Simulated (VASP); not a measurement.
# ZrBr in VASP: further runs

ZrBr is run at these levels: PBEsol; tasks: single point.

Program: VASP 6.6.1. These are calculated values, not measurements. Logs are shortened: lines on timing, memory, paths and dates and some standing lists are left out, and cuts for length are marked.

**1. The cell of the first run**

It takes space group P3m1 (No. 156, trigonal). Conventional cell: a = 3.353 Å, b = 3.353 Å, c = 9.396 Å, α = 90.00°, β = 90.00°, γ = 120.00°. Zr (site symmetry 3m) has 3 Br at 2.69 Å and 9 Zr at 2.91 to 3.35 Å within 3.5 Å. Within 3.6 Å of Zr (site symmetry 3m) lie 3 Br at 2.72 Å and 9 Zr at 2.91 to 3.35 Å. Br (site symmetry 3m) has 3 Zr at 2.72 Å and 6 Br at 3.35 Å within 3.6 Å. Within 3.5 Å of Br (site symmetry 3m) lie 3 Zr at 2.69 Å and 6 Br at 3.35 Å.

**2. Single point, PBEsol (strained and its atoms moved)**

File INCAR:

```
PREC     = Accurate       # precision mode
ENCUT    = 520            # plane-wave cutoff, eV
EDIFF    = 1E-7           # SCF threshold, eV
ISMEAR   = 0              # smearing method
SIGMA    = 0.1            # smearing width, eV
LREAL    = F              # projectors in reciprocal space
LASPH    = T              # aspherical terms in the spheres
NELM     = 100            # most SCF steps
ALGO     = Normal         # electronic algorithm
ISIF     = 2              # what is computed and relaxed
LWAVE    = F              # write WAVECAR
LCHARG   = F              # write CHGCAR
GGA      = PS             # functional
NBANDS   = 27             # bands
```

File KPOINTS:

```
regular mesh
0
Gamma
  15 15 4
```

File POSCAR:

```
ZrBr
1.0
    3.3531045228      0.0000000000      0.0000000000
   -1.6765522614      2.9038736982      0.0000000000
    0.0000000000      0.0000000000      9.3963244276
Zr Br
2 2
Direct
    0.6666666667      0.3333333333      0.6163407760
    0.3333333333      0.6666666667      0.3857996135
    0.6666666667      0.3333333333      0.1830704942
    0.3333333333      0.6666666667      0.8147891163
```

Potentials or basis: VASP PAW PBE potentials, release 64 (Zr_sv, Br).

Command:

```bash
$ cat potpaw_PBE.64/Zr_sv/POTCAR potpaw_PBE.64/Br/POTCAR > POTCAR
$ mpirun -np 1 vasp_std > vasp.out
```

OUTCAR:

```text
PREC = Accurate
   ENCUT = 520
   EDIFF = 1E-7
   ISMEAR = 0
   LREAL = F
   LASPH = T
   NELM = 100
   ISIF = 2
   GGA = PS

 ion  position               nearest neighbor table
   1  0.667  0.333  0.616-   4 2.69   4 2.69   4 2.69   2 2.91   2 2.91   2 2.91
   2  0.333  0.667  0.386-   3 2.72   3 2.72   3 2.72   1 2.91   1 2.91   1 2.91
   3  0.667  0.333  0.183-   2 2.72   2 2.72   2 2.72
   4  0.333  0.667  0.815-   1 2.69   1 2.69   1 2.69

  LATTYP: Found a hexagonal cell.
 ALAT       =     3.3531045228
 C/A-ratio  =     2.8022760292

  Lattice vectors:

 A1 = (   3.3531045228,   0.0000000000,   0.0000000000)
 A2 = (  -1.6765522614,   2.9038736982,   0.0000000000)
 A3 = (   0.0000000000,   0.0000000000,   9.3963244276)

Analysis of symmetry for initial positions (statically):
=====================================================================
 Subroutine PRICEL returns:
 Original cell was already a primitive cell.

 Routine SETGRP: Setting up the symmetry group for a
 hexagonal supercell.

 Subroutine GETGRP returns: Found  6 space group operations
 (whereof  6 operations were pure point group operations)
 out of a pool of 24 trial point group operations.

The static configuration has the point symmetry C_3v.

Analysis of symmetry for dynamics (positions and initial velocities):
=====================================================================
 Subroutine PRICEL returns:
 Original cell was already a primitive cell.

 Routine SETGRP: Setting up the symmetry group for a
 hexagonal supercell.

 Subroutine GETGRP returns: Found  6 space group operations
 (whereof  6 operations were pure point group operations)
 out of a pool of 24 trial point group operations.

The dynamic configuration has the point symmetry C_3v.

 Subroutine INISYM returns: Found  6 space group operations
 (whereof  6 operations are pure point group operations),
 and found     1 'primitive' translations

----------------------------------------------------------------------------------------

                                     Primitive cell

  volume of cell :      91.4919

  direct lattice vectors                    reciprocal lattice vectors
[... 86 lines left out ...]
   LNONCOLLINEAR =      F non collinear calculations
   LSORBIT =      F    spin-orbit coupling
   LASPH  =      T    aspherical Exc in radial PAW
   ENCUT  =  520.0 eV  38.22 Ry    6.18 a.u.   6.23  6.23 17.47*2*pi/ulx,y,z
   NELM   =    100;   NELMIN=  2; NELMDL= -5     # of ELM steps
   EDIFF  = 0.1E-06   stopping-criterion for ELM
   LREAL  =      F    real-space projection
   EDIFFG = 0.1E-05   stopping-criterion for IOM
   NSW    =      0    number of steps for IOM
   IBRION =     -1    ionic relax: 0-MD 1-quasi-New 2-CG
   NFREE  =      0    steps in history (QN), initial steepest desc. (CG)
   ISIF   =      2    stress and relaxation
   ISYM   =      2    0-nonsym 1-usesym 2-fastsym
   POTIM  = 0.5000    time-step for ionic-motion
   TEBEG  =    0.0;   TEEND  =   0.0 temperature during run
   PSTRESS=    0.0 pullay stress
   NELECT =      38.0000    total number of electrons
   NUPDOWN=      -1.0000    fix difference up-down
   EMIN   =  10.00;   EMAX   =-10.00  energy-range for DOS
   EFERMI =   0.00;   METHOD = LEGACY
   ISMEAR =     0;   SIGMA  =   0.10  broadening in eV -4-tet -1-fermi 0-gaus
   EFERMI_NEDOS =   21; number of points for ismear=-14 and -15
   IALGO  =     38    algorithm
   IMIX   =      4    mixing-type and parameters
     AMIX     =   0.40;   BMIX     =  1.00
     AMIX_MAG =   1.60;   BMIX_MAG =  1.00
  volume/ion in A,a.u.               =      22.87       154.35
  Fermi-wavevector in a.u.,A,eV,Ry     =   1.221448  2.308203 20.299021  1.491936
  Thomas-Fermi vector in A             =   2.356630
   LORBIT       =      0    0 simple, 1 ext, 2 COOP (PROOUT), +10 PAW based schemes
   GGA     = PS    functional components
   LHFCALC =     F    Hartree Fock is set to
   AEXX    =    0.0000 exact exchange contribution
   IVDW    =     0    specifies the selected vdW correction
   LEPSILON=     F    determine dielectric tensor
   LRPA    =     F    only Hartree local field effects (RPA)
 non-spin polarized calculation
 Gauss-broadening in eV      SIGMA  =   0.10
  energy-cutoff  :      520.00
  volume of cell :       91.49
 maximum number of plane-waves:      2507
 NGX is ok and might be reduce to    28
   NGX = 13   NGY = 13   NGZ = 35

 number of electron      37.9999999 magnetization

 Free energy of the ion-electron system (eV)
  ---------------------------------------------------
  ext. energy  EPLUGINS =         0.00000000
  ---------------------------------------------------
  free energy    TOTEN  =       -25.38040149 eV

  energy without entropy =      -25.36962786  energy(sigma->0) =      -25.37501468

 E-fermi :   6.9895     XC(G=0): -10.4126

 val. band max:        6.9832058730   @ k =   0.2000   0.0667   0.2500
 cond. band min:       6.9898655309   @ k =   0.1333  -0.0000   0.2500
 fundamental gap:      0.0066596578
 Fermi energy:         6.9895358730

 k-point     1 :       0.0000    0.0000    0.0000
  band No.  band energies     occupation
      1     -41.8212      2.00000
      2     -41.6042      2.00000
      3     -20.3979      2.00000
      4     -19.6707      2.00000
      5     -19.6707      2.00000
      6     -19.5440      2.00000
[... 709 lines left out ...]
     26      11.2317      0.00000
     27      12.8255      0.00000

 [... further k-points ...]

------------------------ aborting loop because EDIFF is reached ----------------------------------------

  FORCE on cell =-STRESS in cart. coord.  units (eV):
  Direction    XX          YY          ZZ          XY          YZ          ZX
  --------------------------------------------------------------------------------------
  -------------------------------------------------------------------------------------
  Total        3.2707487      3.2707487      8.6013614      0.0000000      0.0000000      0.0000000
  in kB       57.2762985     57.2762985    150.6242710      0.0000000      0.0000000      0.0000000
  external PRESSURE =      88.3922893 kB  Pullay stress =       0.0000000 kB

 VOLUME and BASIS-vectors are now :
 -----------------------------------------------------------------------------
  energy-cutoff  :      520.00
  volume of cell :       91.49
      direct lattice vectors                 reciprocal lattice vectors
     3.353104523  0.000000000  0.000000000     0.298231085  0.172183797  0.000000000
    -1.676552261  2.903873698  0.000000000     0.000000000  0.344367594  0.000000000
     0.000000000  0.000000000  9.396324428     0.000000000  0.000000000  0.106424593

 POSITION                                       TOTAL-FORCE (eV/Angst)
 -----------------------------------------------------------------------------------
      1.67655      0.96796      5.79134         0.000000      0.000000      2.019219
     -0.00000      1.93592      3.62510        -0.000000      0.000000     -2.374914
      1.67655      0.96796      1.72019        -0.000000      0.000000     -0.444540
     -0.00000      1.93592      7.65602        -0.000000     -0.000000      0.800235
 -----------------------------------------------------------------------------------
    total drift:                               -0.000000     -0.000000      0.000028

  FREE ENERGIE OF THE ION-ELECTRON SYSTEM (eV)
  ---------------------------------------------------
  free  energy   TOTEN  =       -25.3804014869 eV

  energy  without entropy=      -25.3696278639  energy(sigma->0) =      -25.37501468
```

OSZICAR:

```text
N       E                     dE             d eps       ncg     rms          rms(c)
DAV:   1     0.338672139392E+03    0.33867E+03   -0.19621E+04  5408   0.134E+03
DAV:   2     0.921933297802E+00   -0.33775E+03   -0.33015E+03  6437   0.363E+02
DAV:   3    -0.249129777465E+02   -0.25835E+02   -0.25460E+02  8688   0.804E+01
DAV:   4    -0.267224003798E+02   -0.18094E+01   -0.18039E+01  7417   0.188E+01
DAV:   5    -0.267988623302E+02   -0.76462E-01   -0.76443E-01  7785   0.304E+00    0.212E+01
DAV:   6    -0.256303438308E+02    0.11685E+01   -0.20188E+00  5788   0.853E+00    0.931E+00
DAV:   7    -0.253845305306E+02    0.24581E+00   -0.12604E+00  6590   0.575E+00    0.123E+00
DAV:   8    -0.253842289400E+02    0.30159E-03   -0.10945E-01  7430   0.207E+00    0.998E-01
DAV:   9    -0.253807562510E+02    0.34727E-02   -0.43493E-02  6779   0.116E+00    0.572E-01
DAV:  10    -0.253802777295E+02    0.47852E-03   -0.89757E-03  6627   0.640E-01    0.141E-01
DAV:  11    -0.253803245727E+02   -0.46843E-04   -0.51650E-04  6815   0.149E-01    0.636E-02
DAV:  12    -0.253803748141E+02   -0.50241E-04   -0.64912E-05  6884   0.486E-02    0.196E-02
DAV:  13    -0.253803996292E+02   -0.24815E-04   -0.35313E-05  6715   0.326E-02    0.789E-03
DAV:  14    -0.253804008454E+02   -0.12162E-05   -0.33112E-06  7378   0.112E-02    0.274E-03
DAV:  15    -0.253804013951E+02   -0.54977E-06   -0.11216E-06  6682   0.524E-03    0.106E-03
DAV:  16    -0.253804014869E+02   -0.91743E-07   -0.16143E-07  5507   0.214E-03
   1 F= -.25380401E+02 E0= -.25375015E+02  d E =-.107736E-01
```

Wall time 4.6 min (1 thread of Intel Xeon Platinum 8259CL at 2.50GHz (Skylake/Cascade Lake), shared host); peak memory 0.37 GiB.

Results:

| Item | Value |
| --- | --- |
| Free energy | -25.3804 eV |
| Pressure | 8.8 GPa |
| Largest force | 2.375 eV/Å |
| Band gap on the k mesh | zero (bands 19 and 20 overlap by 0.37 eV) |

Forces in eV/Å, atoms in the order of the input:
```
Zr   0.000  0.000  2.019
Zr   0.000  0.000 -2.375
Br   0.000  0.000 -0.445
Br   0.000  0.000  0.800
```

Stress tensor (GPa, compression positive):
```
 5.73  0.00  0.00
 0.00  5.73  0.00
 0.00  0.00 15.06
```

Caveat: the cell differs from its parent crystal (strained and its atoms moved); the cell stands under pressure; the PAW data sets were made with another functional, which shifts forces and pressure a little; this functional lacks dispersion, which binds the layers, so the pressure and a relaxed spacing across them are unreliable.

(Continued in part 2 of 2.)
